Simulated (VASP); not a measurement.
# ScHg (Pm-3m) in VASP: single point with r2SCAN+D3(BJ)

Aim: the single point of ScHg with r2SCAN+D3(BJ).

Everything below comes from runs of VASP 6.6.1. Logs are shortened: lines on timing, memory, paths and dates and some standing lists are left out, and cuts for length are marked.

## Step 1: The crystal as given

The structure is cubic, space group Pm-3m (No. 221). Conventional cell: a = 3.480 Å, b = 3.480 Å, c = 3.480 Å, α = 90.00°, β = 90.00°, γ = 90.00°. Around Sc (site symmetry m-3m) lie 8 Hg at 3.01 Å. Around Hg (site symmetry m-3m) lie 8 Sc at 3.01 Å.

## Step 2: Single point, r2SCAN+D3(BJ)

POSCAR

```
ScHg
1.0
    3.4800000000      0.0000000000      0.0000000000
    0.0000000000      3.4800000000      0.0000000000
    0.0000000000      0.0000000000      3.4800000000
Sc Hg
1 1
Direct
    0.5000000000      0.5000000000      0.5000000000
    0.0000000000      0.0000000000      0.0000000000
```

INCAR.step1

```
SYSTEM = ScHg
ALGO     = Normal         ! electronic algorithm
EDIFF    = 1E-4           ! SCF threshold, eV
ENCUT    = 520            ! plane-wave cutoff, eV
GGA      = PE             ! functional
ISMEAR   = -1             ! smearing method
LASPH    = .True.         ! aspherical terms in the spheres
LCHARG   = .False.        ! write CHGCAR
LREAL    = .False.        ! projectors in reciprocal space
LWAVE    = .True.         ! write WAVECAR
NBANDS   = 18             ! bands
NELM     = 60             ! most SCF steps
PREC     = Accurate       ! precision mode
SIGMA    = 0.1            ! smearing width, eV
```

INCAR.step2

```
SYSTEM = ScHg
ALGO     = Normal         ! electronic algorithm
EDIFF    = 1E-6           ! SCF threshold, eV
ENCUT    = 520            ! plane-wave cutoff, eV
ISIF     = 2              ! what is computed and relaxed
ISMEAR   = -1             ! smearing method
ISTART   = 1            
IVDW     = 12             ! dispersion correction
LASPH    = .True.         ! aspherical terms in the spheres
LCHARG   = .True.         ! write CHGCAR
LELF     = .True.         ! ELF
LMIXTAU  = .True.       
LREAL    = .False.        ! projectors in reciprocal space
LVHAR    = .True.       
LWAVE    = .False.        ! write WAVECAR
METAGGA  = R2SCAN         ! meta-GGA
NBANDS   = 18             ! bands
NELM     = 60             ! most SCF steps
PREC     = Accurate       ! precision mode
SIGMA    = 0.1            ! smearing width, eV
VDW_A1   = 0.49484001   
VDW_A2   = 5.73083694   
VDW_S6   = 1.0          
VDW_S8   = 0.78981345
```

KPOINTS

```
k-points
0
Gamma
  5 5 5
  0 0 0
```

Potentials or basis: VASP PAW PBE potentials, release 64 (Sc_sv, Hg).

The run is started by

```bash
> cat potpaw_PBE.64/Sc_sv/POTCAR potpaw_PBE.64/Hg/POTCAR > POTCAR
> cp INCAR.step1 INCAR
> mpirun -np 1 vasp_std > vasp.out
> cp INCAR.step2 INCAR
> mpirun -np 1 vasp_std > vasp.out
```

OUTCAR:

```text
SYSTEM = ScHg
   EDIFF = 1E-6
   ENCUT = 520
   ISIF = 2
   ISMEAR = -1
   ISTART = 1
   IVDW = 12
   LASPH = .True.
   LREAL = .False.
   METAGGA = R2SCAN
   NELM = 60
   PREC = Accurate
 IVDW          = 12

 ion  position               nearest neighbor table
   1  0.500  0.500  0.500-   2 3.01   2 3.01   2 3.01   2 3.01   2 3.01   2 3.01   2 3.01   2 3.01

   2  0.000  0.000  0.000-   1 3.01   1 3.01   1 3.01   1 3.01   1 3.01   1 3.01   1 3.01   1 3.01

  LATTYP: Found a simple cubic cell.
 ALAT       =     3.4800000000

  Lattice vectors:

 A1 = (   3.4800000000,   0.0000000000,   0.0000000000)
 A2 = (   0.0000000000,   3.4800000000,   0.0000000000)
 A3 = (   0.0000000000,   0.0000000000,   3.4800000000)

Analysis of symmetry for initial positions (statically):
=====================================================================
 Subroutine PRICEL returns:
 Original cell was already a primitive cell.

 Routine SETGRP: Setting up the symmetry group for a
 simple cubic supercell.

 Subroutine GETGRP returns: Found 48 space group operations
 (whereof 48 operations were pure point group operations)
 out of a pool of 48 trial point group operations.

The static configuration has the point symmetry O_h .

Analysis of symmetry for dynamics (positions and initial velocities):
=====================================================================
 Subroutine PRICEL returns:
 Original cell was already a primitive cell.

 Routine SETGRP: Setting up the symmetry group for a
 simple cubic supercell.

 Subroutine GETGRP returns: Found 48 space group operations
 (whereof 48 operations were pure point group operations)
 out of a pool of 48 trial point group operations.

The dynamic configuration has the point symmetry O_h .

 Subroutine INISYM returns: Found 48 space group operations
 (whereof 48 operations are pure point group operations),
 and found     1 'primitive' translations

----------------------------------------------------------------------------------------

                                     Primitive cell

  volume of cell :      42.1442

  direct lattice vectors                    reciprocal lattice vectors
     3.480000000  0.000000000  0.000000000     0.287356322  0.000000000  0.000000000
[... 65 lines left out ...]
   ISPIN  =      1    spin polarized calculation?
   LNONCOLLINEAR =      F non collinear calculations
   LSORBIT =      F    spin-orbit coupling
   LASPH  =      T    aspherical Exc in radial PAW
   ENCUT  =  520.0 eV  38.22 Ry    6.18 a.u.   6.47  6.47  6.47*2*pi/ulx,y,z
   NELM   =     60;   NELMIN=  2; NELMDL=  0     # of ELM steps
   EDIFF  = 0.1E-05   stopping-criterion for ELM
   LREAL  =      F    real-space projection
   EDIFFG = 0.1E-04   stopping-criterion for IOM
   NSW    =      0    number of steps for IOM
   IBRION =     -1    ionic relax: 0-MD 1-quasi-New 2-CG
   NFREE  =      0    steps in history (QN), initial steepest desc. (CG)
   ISIF   =      2    stress and relaxation
   ISYM   =      2    0-nonsym 1-usesym 2-fastsym
   POTIM  = 0.5000    time-step for ionic-motion
   TEBEG  =    0.0;   TEEND  =   0.0 temperature during run
   PSTRESS=    0.0 pullay stress
   NELECT =      23.0000    total number of electrons
   NUPDOWN=      -1.0000    fix difference up-down
   EMIN   =  10.00;   EMAX   =-10.00  energy-range for DOS
   EFERMI =   0.00;   METHOD = LEGACY
   ISMEAR =    -1;   SIGMA  =   0.10  broadening in eV -4-tet -1-fermi 0-gaus
   EFERMI_NEDOS =   21; number of points for ismear=-14 and -15
   IALGO  =     38    algorithm
   IMIX   =      4    mixing-type and parameters
     AMIX     =   0.40;   BMIX     =  1.00
     AMIX_MAG =   1.60;   BMIX_MAG =  1.00
  volume/ion in A,a.u.               =      21.07       142.20
  Fermi-wavevector in a.u.,A,eV,Ry     =   1.337842  2.528155 24.352000  1.789822
  Thomas-Fermi vector in A             =   2.466359
   LORBIT       =      0    0 simple, 1 ext, 2 COOP (PROOUT), +10 PAW based schemes
   METAGGA = R2SCAN    functional components
   LHFCALC =     F    Hartree Fock is set to
   AEXX    =    0.0000 exact exchange contribution
   IVDW    =    12    specifies the selected vdW correction
   LEPSILON=     F    determine dielectric tensor
   LRPA    =     F    only Hartree local field effects (RPA)
 non-spin polarized calculation
  energy-cutoff  :      520.00
  volume of cell :       42.14
 maximum number of plane-waves:      1149
 NGX is ok and might be reduce to    28
   NGX = 13   NGY = 13   NGZ = 13

 number of electron      22.9999997 magnetization

 Free energy of the ion-electron system (eV)
  ---------------------------------------------------
  ext. energy  EPLUGINS =         0.00000000
  ---------------------------------------------------
  free energy    TOTEN  =       -61.72474942 eV

  energy without entropy =      -61.63472656  energy(sigma->0) =      -61.67973799

 E-fermi :   4.7412     XC(G=0): -11.8912

 val. band max:        4.6919058152   @ k =   0.2000   0.2000   0.0000
 cond. band min:       4.7438339104   @ k =   0.2000   0.2000   0.2000
 fundamental gap:      0.0519280952
 Fermi energy:         4.7412170248

 k-point     1 :       0.0000    0.0000    0.0000
  band No.  band energies     occupation
      1     -47.5818      2.00000
      2     -25.1875      2.00000
      3     -25.1875      2.00000
      4     -25.1875      2.00000
      5      -4.5408      2.00000
      6      -3.9148      2.00000
[... 187 lines left out ...]
      5      -3.6816      2.00000
      6      -3.6124      2.00000
[... 10 lines left out ...]
     17      10.1827      0.00000
     18      10.1827      0.00000

------------------------ aborting loop because EDIFF is reached ----------------------------------------

 Edisp (eV)   -0.44850

 E8    (eV) :    -0.1687

  FORCE on cell =-STRESS in cart. coord.  units (eV):
  Direction    XX          YY          ZZ          XY          YZ          ZX
  --------------------------------------------------------------------------------------
  -------------------------------------------------------------------------------------
  Total       0.03909     0.03909     0.03909     0.00000    -0.00000     0.00000
  in kB       1.48604     1.48604     1.48604     0.00000    -0.00000     0.00000
  external pressure =        1.49 kB  Pullay stress =        0.00 kB

 VOLUME and BASIS-vectors are now :
 -----------------------------------------------------------------------------
  energy-cutoff  :      520.00
  volume of cell :       42.14
      direct lattice vectors                 reciprocal lattice vectors
     3.480000000  0.000000000  0.000000000     0.287356322  0.000000000  0.000000000
     0.000000000  3.480000000  0.000000000     0.000000000  0.287356322  0.000000000
     0.000000000  0.000000000  3.480000000     0.000000000  0.000000000  0.287356322

 POSITION                                       TOTAL-FORCE (eV/Angst)
 -----------------------------------------------------------------------------------
      1.74000      1.74000      1.74000         0.000000      0.000000      0.000000
      0.00000      0.00000      0.00000         0.000000      0.000000      0.000000
 -----------------------------------------------------------------------------------
    total drift:                                0.000000      0.000000      0.000000

  FREE ENERGIE OF THE ION-ELECTRON SYSTEM (eV)
  ---------------------------------------------------
  free  energy   TOTEN  =       -62.1732519251 eV

  energy  without entropy=      -62.0832290654  energy(sigma->0) =      -62.12824050
```

OUTCAR.step1:

```text
SYSTEM = ScHg
   EDIFF = 1E-4
   ENCUT = 520
   GGA = PE
   ISMEAR = -1
   LASPH = .True.
   LREAL = .False.
[... 415 lines left out ...]
      1.74000      1.74000      1.74000         0.000000      0.000000      0.000000
      0.00000      0.00000      0.00000         0.000000      0.000000      0.000000
 -----------------------------------------------------------------------------------
    total drift:                                0.000000      0.000000      0.000000

  FREE ENERGIE OF THE ION-ELECTRON SYSTEM (eV)
  ---------------------------------------------------
  free  energy   TOTEN  =        -7.3034968119 eV

  energy  without entropy=       -7.2092185565  energy(sigma->0) =       -7.25635768
```

Run time: 30 s. Hardware: 1 thread of Intel Xeon Platinum 8488C (Sapphire Rapids), shared host; peak memory 0.18 GiB.

What came out:

```
Free energy                : -62.1733 eV
Pressure                   : 0.1 GPa
Band gap on the k mesh     : none (metal or under the smearing width)
Dispersion energy per atom : -0.224 eV
```

Caveat: the k mesh is coarse (spacing up to 0.36 Å⁻¹), so the values aren't converged; three body term missing; the PAW data sets were made with another functional, which shifts forces and pressure a little; pairwise dispersion overbinds metals, which lowers pressure and volume. Spin-orbit coupling is left out, which matters for the levels of Hg.
